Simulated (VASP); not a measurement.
# MnGePd (Amm2) in VASP: settings compared

MnGePd is run at these levels: r2SCAN, r2SCAN+U; tasks: single point.

Everything below comes from runs of VASP 6.6.1. Logs are shortened: lines on timing, memory, paths and dates and some standing lists are left out, and cuts for length are marked.

## 1. The cell of the first run

The typed cell holds 9 atoms: a = 6.685 Å, b = 6.685 Å, c = 3.602 Å, α = 90.00°, β = 90.00°, γ = 60.00°.

## 2. Single point, r2SCAN

The input, POSCAR:

```
MnGePd
1.0
    3.3425580000      5.7894780000      0.0000000000
   -3.3425580000      5.7894780000      0.0000000000
    0.0000000000      0.0000000000      3.6018470000
Ge Pd Mn
3 3 3
Direct
    0.3333000000      0.3334000000      0.0000000000
    0.6667000000      0.6666000000      0.0000000000
    0.0000000000      0.0000000000      0.5000000000
    0.2589000000      0.7411000000      0.0000000000
    0.7411000000      0.0000000000      0.0000000000
    0.0000000000      0.2589000000      0.0000000000
    0.5914000000      0.4086000000      0.5000000000
    0.4086000000      0.0000000000      0.5000000000
    0.0000000000      0.5914000000      0.5000000000
```

The input, INCAR.step1:

```
SYSTEM = MnGePd
  PREC = Accurate
  ENCUT = 550
  ISMEAR = -1
  SIGMA = 0.1
  LREAL = .FALSE.
  LASPH = .TRUE.
  NELM = 120
  NBANDS = 66
  GGA = PE
  ALGO = Normal
  EDIFF = 1E-5
  LWAVE = .TRUE.
  LCHARG = .FALSE.
  GGA_COMPAT = .FALSE.
```

The input, INCAR.step2:

```
SYSTEM = MnGePd
  PREC = Accurate
  ENCUT = 550
  EDIFF = 1E-6
  ISMEAR = -1
  SIGMA = 0.1
  LREAL = .FALSE.
  LASPH = .TRUE.
  NELM = 120
  ALGO = Normal
  ISIF = 2
  LWAVE = .FALSE.
  LCHARG = .FALSE.
  METAGGA = R2SCAN
  LMIXTAU = .TRUE.
  NBANDS = 66
  ISTART = 1
  GGA_COMPAT = .FALSE.
```

The input, KPOINTS:

```
regular mesh
0
G
  3 3 5
  0 0 0
```

Potentials or basis: VASP PAW PBE potentials, release 64 (Ge_d, Pd, Mn_pv).

Started as:

```bash
$ cat potpaw_PBE.64/Ge_d/POTCAR potpaw_PBE.64/Pd/POTCAR potpaw_PBE.64/Mn_pv/POTCAR > POTCAR
$ cp INCAR.step1 INCAR
$ mpirun -np 1 vasp_std > vasp.out
$ cp INCAR.step2 INCAR
$ mpirun -np 1 vasp_std > vasp.out
```

OUTCAR:

```text
SYSTEM = MnGePd
   PREC = Accurate
   ENCUT = 550
   EDIFF = 1E-6
   ISMEAR = -1
   LREAL = .FALSE.
   LASPH = .TRUE.
   NELM = 120
   ISIF = 2
   METAGGA = R2SCAN
   ISTART = 1

 ion  position               nearest neighbor table
   1  0.333  0.333  0.000-   4 2.51   6 2.51   5 2.51   9 2.71   9 2.71   7 2.71   7 2.71   8 2.71
                             8 2.71
   2  0.667  0.667  0.000-   6 2.51   4 2.51   5 2.51   7 2.71   7 2.71   9 2.71   9 2.71   8 2.71
                             8 2.71
   3  0.000  0.000  0.500-   5 2.50   6 2.50   5 2.50   6 2.50   4 2.50   4 2.50   9 2.73   8 2.73
                             7 2.73
   4  0.259  0.741  0.000-   3 2.50   3 2.50   1 2.51   2 2.51   7 2.86   7 2.86   8 3.00   9 3.00
                             8 3.00   9 3.00   6 3.00   5 3.00
   5  0.741  0.000  0.000-   3 2.50   3 2.50   2 2.51   1 2.51   8 2.86   8 2.86   7 3.00   7 3.00
                             9 3.00   9 3.00   6 3.00   4 3.00
   6  0.000  0.259  0.000-   3 2.50   3 2.50   2 2.51   1 2.51   9 2.86   9 2.86   7 3.00   7 3.00
                             8 3.00   8 3.00   5 3.00   4 3.00
   7  0.591  0.409  0.500-   2 2.71   2 2.71   1 2.71   1 2.71   3 2.73   4 2.86   4 2.86   6 3.00
                             5 3.00   5 3.00   6 3.00
   8  0.409  0.000  0.500-   1 2.71   1 2.71   2 2.71   2 2.71   3 2.73   5 2.86   5 2.86   4 3.00
                             4 3.00   6 3.00   6 3.00
   9  0.000  0.591  0.500-   1 2.71   1 2.71   2 2.71   2 2.71   3 2.73   6 2.86   6 2.86   4 3.00
                             4 3.00   5 3.00   5 3.00

  LATTYP: Found a hexagonal cell.
 ALAT       =     6.6851140227
 C/A-ratio  =     0.5387861730

  Lattice vectors:

 A1 = (   3.3425580000,  -5.7894780000,   0.0000000000)
 A2 = (   3.3425580000,   5.7894780000,   0.0000000000)
 A3 = (   0.0000000000,   0.0000000000,   3.6018470000)

Analysis of symmetry for initial positions (statically):
=====================================================================
 Subroutine PRICEL returns:
 Original cell was already a primitive cell.

 Routine SETGRP: Setting up the symmetry group for a
 hexagonal supercell.

 Subroutine GETGRP returns: Found  4 space group operations
 (whereof  4 operations were pure point group operations)
 out of a pool of 24 trial point group operations.

The static configuration has the point symmetry C_2v.

Analysis of symmetry for dynamics (positions and initial velocities):
=====================================================================
 Subroutine PRICEL returns:
 Original cell was already a primitive cell.

 Routine SETGRP: Setting up the symmetry group for a
 hexagonal supercell.

 Subroutine GETGRP returns: Found  4 space group operations
 (whereof  4 operations were pure point group operations)
 out of a pool of 24 trial point group operations.

The dynamic configuration has the point symmetry C_2v.

 Subroutine INISYM returns: Found  4 space group operations
 (whereof  4 operations are pure point group operations),
 and found     1 'primitive' translations

----------------------------------------------------------------------------------------

                                     Primitive cell

  volume of cell :     139.4035

  direct lattice vectors                    reciprocal lattice vectors
     3.342558000  5.789478000  0.000000000     0.149586036  0.086363572  0.000000000
    -3.342558000  5.789478000  0.000000000    -0.149586036  0.086363572  0.000000000
     0.000000000  0.000000000  3.601847000     0.000000000  0.000000000  0.277635335

  length of vectors
     6.685114023  6.685114023  3.601847000     0.172727093  0.172727093  0.277635335

  position of ions in fractional coordinates (direct lattice)
     0.333300000  0.333400000  0.000000000
     0.666700000  0.666600000  0.000000000
     0.000000000  0.000000000  0.500000000
     0.258900000  0.741100000  0.000000000
     0.741100000  0.000000000  0.000000000
     0.000000000  0.258900000  0.000000000
     0.591400000  0.408600000  0.500000000
     0.408600000  0.000000000  0.500000000
     0.000000000  0.591400000  0.500000000

  ion indices of the primitive-cell ions
   primitive index   ion index
                 1           1
                 2           2
                 3           3
                 4           4
                 5           5
                 6           6
                 7           7
                 8           8
                 9           9

----------------------------------------------------------------------------------------

 KPOINTS: regular mesh

Automatic generation of k-mesh.
 Grid dimensions read from file:
 generate k-points for:    3    3    5

 Generating k-lattice:

  Cartesian coordinates                     Fractional coordinates (reciprocal lattice)
     0.049862012  0.028787857  0.000000000     0.333333333 -0.000000000  0.000000000
[... 43 lines left out ...]
   LASPH  =      T    aspherical Exc in radial PAW
   ENCUT  =  550.0 eV  40.42 Ry    6.36 a.u.  12.78 12.78  6.89*2*pi/ulx,y,z
   NELM   =    120;   NELMIN=  2; NELMDL=  0     # of ELM steps
   EDIFF  = 0.1E-05   stopping-criterion for ELM
   LREAL  =      F    real-space projection
   EDIFFG = 0.1E-04   stopping-criterion for IOM
   NSW    =      0    number of steps for IOM
   IBRION =     -1    ionic relax: 0-MD 1-quasi-New 2-CG
   NFREE  =      0    steps in history (QN), initial steepest desc. (CG)
   ISIF   =      2    stress and relaxation
   ISYM   =      2    0-nonsym 1-usesym 2-fastsym
   POTIM  = 0.5000    time-step for ionic-motion
   TEBEG  =    0.0;   TEEND  =   0.0 temperature during run
   PSTRESS=    0.0 pullay stress
   NELECT =     111.0000    total number of electrons
   NUPDOWN=      -1.0000    fix difference up-down
   EMIN   =  10.00;   EMAX   =-10.00  energy-range for DOS
   EFERMI =   0.00;   METHOD = LEGACY
   ISMEAR =    -1;   SIGMA  =   0.10  broadening in eV -4-tet -1-fermi 0-gaus
   EFERMI_NEDOS =   21; number of points for ismear=-14 and -15
   IALGO  =     38    algorithm
   IMIX   =      4    mixing-type and parameters
     AMIX     =   0.40;   BMIX     =  1.00
     AMIX_MAG =   1.60;   BMIX_MAG =  1.00
  volume/ion in A,a.u.               =      15.49       104.53
  Fermi-wavevector in a.u.,A,eV,Ry     =   1.517369  2.867412 31.326183  2.302410
  Thomas-Fermi vector in A             =   2.626634
   LORBIT       =      0    0 simple, 1 ext, 2 COOP (PROOUT), +10 PAW based schemes
   METAGGA = R2SCAN    functional components
   LHFCALC =     F    Hartree Fock is set to
   AEXX    =    0.0000 exact exchange contribution
   IVDW    =     0    specifies the selected vdW correction
   LEPSILON=     F    determine dielectric tensor
   LRPA    =     F    only Hartree local field effects (RPA)
 non-spin polarized calculation
  energy-cutoff  :      550.00
  volume of cell :      139.40
 maximum number of plane-waves:      4113
 NGX is ok and might be reduce to    54
   NGX = 25   NGY = 25   NGZ = 13

 number of electron     111.0000007 magnetization

 Free energy of the ion-electron system (eV)
  ---------------------------------------------------
  ext. energy  EPLUGINS =         0.00000000
  ---------------------------------------------------
  free energy    TOTEN  =      -151.59897486 eV

  energy without entropy =     -151.07677456  energy(sigma->0) =     -151.33787471

 E-fermi :   8.1497     XC(G=0): -13.4354

 val. band max:        8.1328399817   @ k =   0.0000   0.0000   0.0000
 cond. band min:       8.1500593156   @ k =   0.0000   0.0000   0.2000
 fundamental gap:      0.0172193339
 Fermi energy:         8.1497058426

 k-point     1 :       0.0000    0.0000    0.0000
  band No.  band energies     occupation
      1     -41.4494      2.00000
      2     -41.4397      2.00000
      3     -41.4397      2.00000
      4     -41.3668      2.00000
      5     -41.3658      2.00000
      6     -41.3656      2.00000
[... 58 lines left out ...]
     65      12.4067      0.00000
     66      13.2566      0.00000

 k-point     2 :       0.3333    0.0000    0.0000
  band No.  band energies     occupation
      1     -41.4474      2.00000
      2     -41.4417      2.00000
      3     -41.4396      2.00000
      4     -41.3666      2.00000
      5     -41.3659      2.00000
      6     -41.3657      2.00000
[... 748 lines left out ...]
     65      11.0096      0.00000
     66      11.8305      0.00000

------------------------ aborting loop because EDIFF is reached ----------------------------------------

  FORCE on cell =-STRESS in cart. coord.  units (eV):
  Direction    XX          YY          ZZ          XY          YZ          ZX
  --------------------------------------------------------------------------------------
  -------------------------------------------------------------------------------------
  Total      -14.5322232    -14.5348733    -11.0063161     -0.0023049      0.0000000      0.0000000
  in kB     -167.0202104   -167.0506677   -126.4966274     -0.0264909      0.0000000      0.0000000
  external PRESSURE =    -153.5225018 kB  Pullay stress =       0.0000000 kB

 VOLUME and BASIS-vectors are now :
 -----------------------------------------------------------------------------
  energy-cutoff  :      550.00
  volume of cell :      139.40
      direct lattice vectors                 reciprocal lattice vectors
     3.342558000  5.789478000  0.000000000     0.149586036  0.086363572  0.000000000
    -3.342558000  5.789478000  0.000000000    -0.149586036  0.086363572  0.000000000
     0.000000000  0.000000000  3.601847000     0.000000000  0.000000000  0.277635335

 POSITION                                       TOTAL-FORCE (eV/Angst)
 -----------------------------------------------------------------------------------
     -0.00033      3.85984      0.00000         0.002761     -0.001561      0.000000
      0.00033      7.71911      0.00000        -0.002732      0.001610      0.000000
      0.00000      0.00000      1.80092        -0.000281     -0.000486      0.000000
     -1.61178      5.78948      0.00000         0.313610      0.001441      0.000000
      2.47717      4.29058      0.00000        -0.157989     -0.273645      0.000000
     -0.86539      1.49890      0.00000        -0.155557      0.272315      0.000000
      0.61102      5.78948      1.80092        -0.016159      0.000034      0.000000
      1.36577      2.36558      1.80092         0.008238      0.014268      0.000000
     -1.97679      3.42390      1.80092         0.008109     -0.013977      0.000000
 -----------------------------------------------------------------------------------
    total drift:                               -0.000003     -0.000026      0.000000

  FREE ENERGIE OF THE ION-ELECTRON SYSTEM (eV)
  ---------------------------------------------------
  free  energy   TOTEN  =      -151.5989748641 eV

  energy  without entropy=     -151.0767745587  energy(sigma->0) =     -151.33787471
```

It took 18 min on 1 thread of Oxide Virtual Turin-like, shared host; peak memory 0.33 GiB.

What came out:

```yaml
Free_energy: -151.5990 eV
Pressure: -15.4 GPa
Largest_force: 0.316 eV/Å
Band_gap_on_the_k_mesh: zero (an odd number of electrons rules out a gap without spin polarisation)
```

Forces on the atoms (eV/Å):
```
Ge   0.003 -0.002  0.000
Ge  -0.003  0.002  0.000
Ge   0.000  0.000  0.000
Pd   0.314  0.001  0.000
Pd  -0.158 -0.274  0.000
Pd  -0.156  0.272  0.000
Mn  -0.016  0.000  0.000
Mn   0.008  0.014  0.000
Mn   0.008 -0.014  0.000
```

Caveat: the k points lie up to 0.36 Å⁻¹ apart, too coarse for converged energies and pressures of a metal; the PAW data sets were made with another functional, which shifts forces and pressure a little; the run has no spin polarisation.

## 3. Single point, r2SCAN

POSCAR is that of step 2.

The input, INCAR.step1:

```
PREC = Accurate ; ENCUT = 550
ISMEAR = 0 ; SIGMA = 0.05
LREAL = False ; LASPH = True
NELM = 120 ; NBANDS = 66
GGA = PE ; ALGO = Normal
EDIFF = 1E-5 ; LWAVE = True
LCHARG = False ; GGA_COMPAT = False
```

The input, INCAR.step2:

```
PREC = Accurate ; ENCUT = 550
EDIFF = 1E-6 ; ISMEAR = 0
SIGMA = 0.05 ; LREAL = False
LASPH = True ; NELM = 120
ALGO = Normal ; ISIF = 2
LWAVE = False ; LCHARG = False
METAGGA = R2SCAN ; LMIXTAU = True
NBANDS = 66 ; ISTART = 1
GGA_COMPAT = False
```

The input, KPOINTS:

```
Automatic mesh
0
Gamma
  3 3 5
```

Potentials or basis: VASP PAW PBE potentials, release 64 (Ge_d, Pd, Mn_pv).

Started as:

```bash
$ cat potpaw_PBE.64/Ge_d/POTCAR potpaw_PBE.64/Pd/POTCAR potpaw_PBE.64/Mn_pv/POTCAR > POTCAR
$ cp INCAR.step1 INCAR
$ mpirun -np 1 vasp_std > vasp.out
$ cp INCAR.step2 INCAR
$ mpirun -np 1 vasp_std > vasp.out
```

It took 21 min on 1 thread of Oxide Virtual Turin-like, shared host; peak memory 0.33 GiB.

Results (log left out):

```yaml
Free_energy: -151.3378 eV
Pressure: -15.6 GPa
Largest_force: 0.307 eV/Å
Band_gap_on_the_k_mesh: zero (an odd number of electrons rules out a gap without spin polarisation)
```

Forces in eV/Å, atoms in the order of the input:
```
Ge   0.003 -0.002  0.000
Ge  -0.003  0.001  0.000
Ge   0.000  0.000  0.000
Pd   0.305  0.001  0.000
Pd  -0.154 -0.266  0.000
Pd  -0.151  0.265  0.000
Mn  -0.046  0.000  0.000
Mn   0.023  0.040  0.000
Mn   0.023 -0.040  0.000
```

Stress tensor (GPa, compression positive):
```
-16.78   0.00   0.00
  0.00 -16.78   0.00
  0.00   0.00 -13.28
```

Levels at points of the mesh, in eV from the Fermi level:
| k point | band 53 | band 54 | band 55 | band 56 | band 57 | band 58 |
| --- | --- | --- | --- | --- | --- | --- |
| (0.00, 0.00, 0.00) | -0.35 | -0.35 | -0.16 | -0.05 | 0.08 | 0.10 |

Caveat: the k points lie up to 0.36 Å⁻¹ apart, too coarse for converged energies and pressures of a metal; the PAW data sets were made with another functional, which shifts forces and pressure a little; the run has no spin polarisation. Spin polarisation is off, so any magnetic state and its effect on volume and gap are missing.

## 4. Single point, r2SCAN+U

POSCAR is that of step 3.

The input, INCAR.step1:

```
SYSTEM = MnGePd
PREC     = Accurate       ! precision mode
ENCUT    = 550            ! plane-wave cutoff, eV
ISMEAR   = -1             ! smearing method
SIGMA    = 0.1            ! smearing width, eV
LREAL    = .FALSE.        ! projectors in reciprocal space
LASPH    = .TRUE.         ! aspherical terms in the spheres
NELM     = 200            ! most SCF steps
LMAXMIX  = 4              ! l up to which the mixer works
LDAU     = .TRUE.         ! DFT+U
LDAUTYPE = 2            
LDAUL    = -1 2 -1        ! shell
LDAUU    = 0 6 0          ! U, eV
LDAUJ    = 0 0 0        
NBANDS   = 66             ! bands
GGA      = PE             ! functional
ALGO     = Normal         ! electronic algorithm
EDIFF    = 1E-5           ! SCF threshold, eV
LWAVE    = .TRUE.         ! write WAVECAR
LCHARG   = .FALSE.        ! write CHGCAR
GGA_COMPAT= .FALSE.
```

The input, INCAR.step2:

```
SYSTEM = MnGePd
PREC     = Accurate       ! precision mode
ENCUT    = 550            ! plane-wave cutoff, eV
EDIFF    = 1E-6           ! SCF threshold, eV
ISMEAR   = -1             ! smearing method
SIGMA    = 0.1            ! smearing width, eV
LREAL    = .FALSE.        ! projectors in reciprocal space
LASPH    = .TRUE.         ! aspherical terms in the spheres
NELM     = 200            ! most SCF steps
ALGO     = Normal         ! electronic algorithm
ISIF     = 2              ! what is computed and relaxed
LWAVE    = .FALSE.        ! write WAVECAR
LCHARG   = .FALSE.        ! write CHGCAR
LMAXMIX  = 4              ! l up to which the mixer works
LDAU     = .TRUE.         ! DFT+U
LDAUTYPE = 2            
LDAUL    = -1 2 -1        ! shell
LDAUU    = 0 6 0          ! U, eV
LDAUJ    = 0 0 0        
LDAUPRINT= 1            
METAGGA  = R2SCAN         ! meta-GGA
LMIXTAU  = .TRUE.       
NBANDS   = 66             ! bands
ISTART   = 1            
GGA_COMPAT= .FALSE.
```

The input, KPOINTS:

```
Automatic mesh
0
G
  3 3 5
  0 0 0
```

Started as:

```bash
$ cat potpaw_PBE.64/Ge_d/POTCAR potpaw_PBE.64/Pd/POTCAR potpaw_PBE.64/Mn_pv/POTCAR > POTCAR
$ cp INCAR.step1 INCAR
$ mpirun -np 1 vasp_std > vasp.out
$ cp INCAR.step2 INCAR
$ mpirun -np 1 vasp_std > vasp.out
```

It took 21 min on 1 thread of Oxide Virtual Turin-like, shared host; peak memory 0.33 GiB.

Results (log left out):

```
Free energy            : -143.0844 eV
Pressure               : -20.5 GPa
Largest force          : 0.096 eV/Å
Band gap on the k mesh : zero (an odd number of electrons rules out a gap without spin polarisation)
```

Forces on the atoms (eV/Å):
```
Ge   0.002 -0.001  0.000
Ge  -0.002  0.001  0.000
Ge   0.000  0.000  0.000
Pd   0.095  0.001  0.000
Pd  -0.048 -0.083  0.000
Pd  -0.047  0.082  0.000
Mn  -0.031  0.000  0.000
Mn   0.016  0.027  0.000
Mn   0.016 -0.027  0.000
```

Stress tensor (GPa, compression positive):
```
-21.04   0.00   0.00
  0.00 -21.04   0.00
  0.00   0.00 -19.29
```

Levels at points of the mesh, in eV from the Fermi level:
| k point | band 53 | band 54 | band 55 | band 56 | band 57 | band 58 |
| --- | --- | --- | --- | --- | --- | --- |
| (0.00, 0.00, 0.00) | -0.42 | -0.42 | -0.08 | 0.04 | 0.04 | 0.09 |

Eigenvalues of the final occupation matrices:
| site | spin | trace | eigenvalues |
| --- | --- | --- | --- |
| site 4 d | 1 | 4.67 | 0.91 0.92 0.94 0.94 0.97 |
| site 4 d | 2 | 4.67 | 0.91 0.92 0.94 0.94 0.97 |
| site 5 d | 1 | 4.67 | 0.91 0.92 0.94 0.94 0.97 |
| site 5 d | 2 | 4.67 | 0.91 0.92 0.94 0.94 0.97 |
| site 6 d | 1 | 4.67 | 0.91 0.92 0.94 0.94 0.97 |
| site 6 d | 2 | 4.67 | 0.91 0.92 0.94 0.94 0.97 |

Caveat: the k points lie up to 0.36 Å⁻¹ apart, too coarse for converged energies and pressures of a metal; the PAW data sets were made with another functional, which shifts forces and pressure a little; the run has no spin polarisation; U without spin polarisation on a metal has little footing; the U is typed as a test and isn't derived for this compound. Spin polarisation is off, so any magnetic state and its effect on volume and gap are missing.

## 5. Overview

| level | U | smearing | gap on the mesh (eV) | pressure (GPa) | largest force (eV/Å) |
| --- | --- | --- | --- | --- | --- |
| r2SCAN | - | fermi-dirac 0.1 eV | none | -15.4 | 0.32 |
| r2SCAN | - | gaussian 0.05 eV | none | -15.6 | 0.31 |
| r2SCAN+U | Pd d U = 6.0 eV | fermi-dirac 0.1 eV | none | -20.5 | 0.10 |

Alike in all rows: task single point; potentials or basis VASP PAW PBE potentials, release 64 (Ge_d, Pd, Mn_pv); no spin polarisation; cell as given; k mesh 3 × 3 × 5; cutoff (eV) 550.

Caveats: all runs use coarse meshes; the PAW data sets were made with another functional, which shifts forces and pressure a little; the run has no spin polarisation; U without spin polarisation on a metal has little footing (at least some runs); the U is typed as a test and isn't derived for this compound (at least some runs).

Total energies depend on the potentials used, so only differences within one code and one set of settings carry meaning.

The gap in the log of VASP goes by the Fermi energy; the results here count the filled bands.